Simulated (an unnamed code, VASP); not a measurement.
# ZnSnN2 in two plane-wave programs, part 3 of 3

Aim: how closely do two programs agree when they are given the same cell, functional and k mesh? The cell is taken from a series of runs on this material, whose earlier steps may have relaxed, scaled, displaced or heated it; both programs get it as it stands.

VASP 6.6.1 and the unnamed code.

So far. Step 3 (VASP: single point, PBE): The run ends at a pressure of 4.39 GPa, with forces up to 0.10 eV/Å. Step 5 (VASP: single point, LDA): The run ends at a pressure of -5.22 GPa, with forces up to 0.11 eV/Å.

## 7. Differences

What differs besides the data sets and the points named for the pairs above, as far as they apply: fixed occupations in the unnamed code, narrow Gaussian smearing in VASP; VASP's log shows a relativistic correction to its local exchange, the unnamed code's none. Total energies have different zeros and are not compared.

Compared:

| quantity | unnamed code | VASP | difference |
| --- | --- | --- | --- |
| pressure (GPa) | -5.64 | -5.22 | -0.42 |
| gap on the k mesh (eV) | 0.188 | 0.206 | -0.018 |

Forces on 8 of the 16 atoms, those with the largest forces and the largest differences (eV/Å; atoms numbered as in POSCAR):

| atom | unnamed code x, y, z | VASP x, y, z |
| --- | --- | --- |
| N9 | 0.036, -0.085, 0.051 | 0.039, -0.085, 0.053 |
| N10 | -0.036, 0.085, 0.051 | -0.039, 0.085, 0.053 |
| N11 | -0.036, -0.085, 0.051 | -0.039, -0.085, 0.053 |
| N12 | 0.036, 0.085, 0.051 | 0.039, 0.085, 0.053 |
| N13 | -0.039, 0.082, -0.064 | -0.040, 0.082, -0.066 |
| N14 | 0.039, -0.082, -0.064 | 0.040, -0.082, -0.066 |
| N15 | 0.039, 0.082, -0.064 | 0.040, 0.082, -0.066 |
| N16 | -0.039, -0.082, -0.064 | -0.040, -0.082, -0.066 |

The forces differ by 1.4 meV/Å r.m.s., which is 3.1 % of the r.m.s. force of 0.045 eV/Å (both taken over all components). A gap on the mesh is an upper bound, since the band edges may lie between its points.

## 8. VASP: single point, r2SCAN

A single point takes one fixed geometry, so differences don't come from the geometry; what else differs is listed under the comparison.

Contents of INCAR:

```
SYSTEM = ZnSnN2
PREC = Accurate
ENCUT = 660
EDIFF = 1E-06
NELM = 120
ISMEAR = 0
SIGMA = 0.01
LREAL = .FALSE.
ALGO = Normal
METAGGA = R2SCAN
LASPH = .TRUE.
NBANDS = 89
LORBIT = 11
LWAVE = .FALSE.
LCHARG = .FALSE.
ISIF = 2
GGA_COMPAT = .FALSE.
EFERMI = MIDGAP
LMIXTAU = .TRUE.
KPAR = 4
```

Contents of POSCAR:

```
ZnSnN2
1.0
    5.8542731000      0.0000000000      0.0000000000
    0.0000000000      6.7374542000      0.0000000000
    0.0000000000      0.0000000000      5.4805833100
Zn Sn N
4 4 8
Direct
    0.5830626200      0.8749452500      0.9988123700
    0.4169373800      0.1250547500      0.4988123700
    0.9169373800      0.3749452500      0.4988123700
    0.0830626200      0.6250547500      0.9988123700
    0.5884004200      0.3750626400      0.9992746000
    0.4115995800      0.6249373600      0.4992746000
    0.9115995800      0.8750626400      0.4992746000
    0.0884004200      0.1249373600      0.9992746000
    0.5823959500      0.3743669400      0.3783547300
    0.4176040500      0.6256330600      0.8783547300
    0.9176040500      0.8743669400      0.8783547300
    0.0823959500      0.1256330600      0.3783547300
    0.5797158200      0.8757858300      0.3735593100
    0.4202841800      0.1242141700      0.8735593100
    0.9202841800      0.3757858300      0.8735593100
    0.0797158200      0.6242141700      0.3735593100
```

Contents of KPOINTS:

```
Automatic mesh
0
Gamma
4 4 4
0 0 0
```

The projector-augmented-wave data sets are Zn, Sn_d and N (PBE family, release 64).

Run with:

```console
> mpirun -np 4 vasp_std
```

Numbers of over 12 decimals in the logs are rounded to 6 here.

What it wrote:

```text
[banner, memory and clock lines left out]
running    4 mpi-ranks, on    1 nodes
[...]
[... a notice as in an earlier step ...]

 LDA part: xc-table for (None), standard interpolation
 POSCAR, INCAR and KPOINTS ok, starting setup
[...]
entering main loop
       N       E                     dE             d eps       ncg     rms          rms(c)
DAV:   1     0.204718476887E+04    0.20472E+04   -0.74173E+04  5134   0.296E+03
DAV:   2     0.294345452361E+03   -0.17528E+04   -0.16625E+04  4806   0.873E+02
DAV:   3    -0.190453963804E+03   -0.48480E+03   -0.45712E+03  5108   0.317E+02
DAV:   4    -0.250288238443E+03   -0.59834E+02   -0.58551E+02  5627   0.114E+02
[...]
DAV:  21    -0.209427559429E+03   -0.12968E-04   -0.16736E-05  5263   0.290E-02    0.156E-02
DAV:  22    -0.209427554641E+03    0.47881E-05   -0.99215E-06  5336   0.219E-02    0.108E-02
DAV:  23    -0.209427554601E+03    0.39880E-07   -0.80088E-06  4654   0.275E-02
   1 F= -.20942755E+03 E0= -.20942755E+03  d E =0.000000E+00
```

From OUTCAR (step 8):

```text
  Total        0.1304230      0.1344967      0.0722973      0.0000000      0.0000000      0.0000000
  in kB        0.9666501      0.9968429      0.5358427      0.0000000      0.0000000      0.0000000
  external PRESSURE =       0.8331119 kB  Pullay stress =       0.0000000 kB

 POSITION                                       TOTAL-FORCE (eV/Angst)
 -----------------------------------------------------------------------------------
      3.41341      5.89490      5.47407        -0.006912     -0.000798     -0.001521
      2.44087      0.84255      2.73378         0.006912      0.000798     -0.001521
      5.36800      2.52618      2.73378         0.006912     -0.000798     -0.001521
      0.48627      4.21128      5.47407        -0.006912      0.000798     -0.001521
      3.44466      2.52697      5.47661        -0.006597      0.000140      0.000838
      2.40962      4.21049      2.73632         0.006597     -0.000140      0.000838
      5.33675      5.89569      2.73632         0.006597      0.000140      0.000838
      0.51752      0.84176      5.47661        -0.006597     -0.000140      0.000838
      3.40950      2.52228      2.07360        -0.004309      0.008039     -0.011143
      2.44477      4.21517      4.81390         0.004309     -0.008039     -0.011143
      5.37190      5.89101      4.81390         0.004309      0.008039     -0.011143
      0.48237      0.84645      2.07360        -0.004309     -0.008039     -0.011143
      3.39381      5.90057      2.04732         0.007120     -0.012441      0.011826
      2.46046      0.83689      4.78761        -0.007120      0.012441      0.011826
      5.38759      2.53184      4.78761        -0.007120     -0.012441      0.011826
      0.46668      4.20561      2.04732         0.007120      0.012441      0.011826
 -----------------------------------------------------------------------------------
    total drift:                                0.000000     -0.000000     -0.003446

  FREE ENERGIE OF THE ION-ELECTRON SYSTEM (eV)
  ---------------------------------------------------
  free  energy   TOTEN  =      -209.4275546009 eV

  energy  without entropy=     -209.4275546009  energy(sigma->0) =     -209.42755460

[... 1 part as in an earlier step ...]

[... 2 further parts left out ...]
[key lines of the parts left out:]
E-fermi :   5.4201
```

The run ends at a pressure of 0.08 GPa, with forces up to 0.019 eV/Å.

## 9. The unnamed code: single point, r2SCAN

The same cell, functional and mesh now go to the unnamed code, which takes its cutoff from its data sets.

The cell is taken from a series of runs on this material, whose earlier steps may have relaxed, scaled, displaced or heated it; both programs get it as it stands.

Contents of input.yaml:

```yaml
crystal:
  lattice:
    - [5.8542731, 0.0, 0.0]
    - [0.0, 6.7374542, 0.0]
    - [0.0, 0.0, 5.48058331]
  atoms:
    - { symbol: Zn, position: [0.58306262, 0.87494525, 0.99881237] }
    - { symbol: Zn, position: [0.41693738, 0.12505475, 0.49881237] }
    - { symbol: Zn, position: [0.91693738, 0.37494525, 0.49881237] }
    - { symbol: Zn, position: [0.08306262, 0.62505475, 0.99881237] }
    - { symbol: Sn, position: [0.58840042, 0.37506264, 0.9992746] }
    - { symbol: Sn, position: [0.41159958, 0.62493736, 0.4992746] }
    - { symbol: Sn, position: [0.91159958, 0.87506264, 0.4992746] }
    - { symbol: Sn, position: [0.08840042, 0.12493736, 0.9992746] }
    - { symbol: "N", position: [0.58239595, 0.37436694, 0.37835473] }
    - { symbol: "N", position: [0.41760405, 0.62563306, 0.87835473] }
    - { symbol: "N", position: [0.91760405, 0.87436694, 0.87835473] }
    - { symbol: "N", position: [0.08239595, 0.12563306, 0.37835473] }
    - { symbol: "N", position: [0.57971582, 0.87578583, 0.37355931] }
    - { symbol: "N", position: [0.42028418, 0.12421417, 0.87355931] }
    - { symbol: "N", position: [0.92028418, 0.37578583, 0.87355931] }
    - { symbol: "N", position: [0.07971582, 0.62421417, 0.37355931] }
kpoints:
  mp_grid: { grid: [4, 4, 4] }
  band_path:
    path:
      - [0.0, 0.0, 0.0]
      - [0.5, 0.0, 0.0]
      - [0.5, 0.5, 0.0]
      - [0.0, 0.5, 0.0]
      - [0.0, 0.0, 0.5]
      - [0.5, 0.0, 0.5]
      - [0.5, 0.5, 0.5]
      - [0.0, 0.5, 0.5]
    npoints: 1
hamiltonian:
  xc: r2scan
  pseudopotentials: { kind: paw, paw: { folder: soft_1 } }
scf:
  occupations: { method: fixed }
  n_extra_bands: 9
output:
  eigenvalues: true
  forces: true
  stress: true
```

Run with:

```console
> dft run input.yaml --threads 2 --pin off --max-ram 92160MiB --backend cuda --events-out ev --progress --plain --runs-dir out --devices 1 --max-vram 13GiB
```

What it wrote:

```text
[...]
GPUs: using 1 of 1 available (devices: 1).
[...]
GPU FFT provider: cuFFT
GPU libraries: cuBLAS 13.8.2, cuFFT 12.4.0, cuSOLVER 12.3.4
Crystal: 16 atoms, lattice volume = 216.170 Å³
Basis set: ecut = 500 eV, 5499 PW (Γ), exchange–correlation on 180×200×160 points (64 copies of the dense FFT grid, shifted against one another)
[...]
k-point 0: bands = [... 68 lower, 8.7540, 9.4928, 9.5285, 9.5695, 10.0762, 12.8155, 13.7053, 14.3072, ... 5 higher]
  k-point 1: bands = [... 68 lower, 8.8070, 8.8457, 9.3919, 9.4266, 11.4119, 12.8001, 13.1175, 14.2277, ... 5 higher]
  k-point 2: bands = [... 68 lower, 9.0741, 9.0741, 9.1089, 9.1089, 12.5008, 12.5008, 13.3842, 13.3842, ... 5 higher]
  k-point 26: bands = [... 68 lower, 8.1823, 8.1823, 8.3837, 8.3837, 13.6679, 13.6679, 13.6935, 13.6935, ... 5 higher]
[key lines of the parts left out:]
SCF converged after 11 iterations
Free energy (F): -40537.439925 eV
Fermi energy:    9.569497 eV
P = ⅓ Tr σ = -0.5633 GPa (-5.633 kbar)
```

The job ended after 25 s (1 × NVIDIA H100 80GB HBM3 (shared by up to 6 runs) with 2 threads of AMD EPYC 7R13 (Zen 3), shared host; peak memory 1.3 GiB).

## 10. Differences

What differs besides the data sets and the points named for the pairs above, as far as they apply: VASP keeps PBE cores, the unnamed code makes them for the functional; the cutoff is 500 eV in the unnamed code and 660 eV in VASP. Total energies have different zeros and are not compared.

The two programs side by side:

| quantity | unnamed code | VASP | difference |
| --- | --- | --- | --- |
| pressure (GPa) | -0.56 | 0.08 | -0.65 |
| gap on the k mesh (eV) | 0.507 | 0.540 | -0.033 |

The largest component of a force difference here is 13 meV/Å. A gap on the mesh is an upper bound, since the band edges may lie between its points.

## 11. Summary of results

```yaml
r_m_s_force_difference_single_point_pbe: 11 meV/Å
r_m_s_force_difference_single_point_lda: 1.4 meV/Å
difference_in_gap_on_the_k_mesh_single_point_r2scan: -0.033 eV
r_m_s_force_difference_single_point_r2scan: 8.1 meV/Å
difference_in_pressure_single_point_r2scan: -0.65 GPa
```

In words: The r.m.s. force difference is 11 meV/Å (single point, PBE), within the 12 meV/Å picked in this series as the mark of a large difference. How closely two codes agree says nothing of how well the functional describes the real material.

[Lines on the potential files, build, host, timing and source positions are cut from VASP's logs without a mark.]

[Logs are printed without paths, hosts, clocks, repeated set-up lines and the standing remarks that a program may print on its own settings, such as how far it seeks lower states.]

[Hosts, paths, dates, database ids (printed as entryN), source tags and the programs' standing remarks are cut or masked in the printed files.]

[VASP runs that did not converge can be left out without a line of their own.]
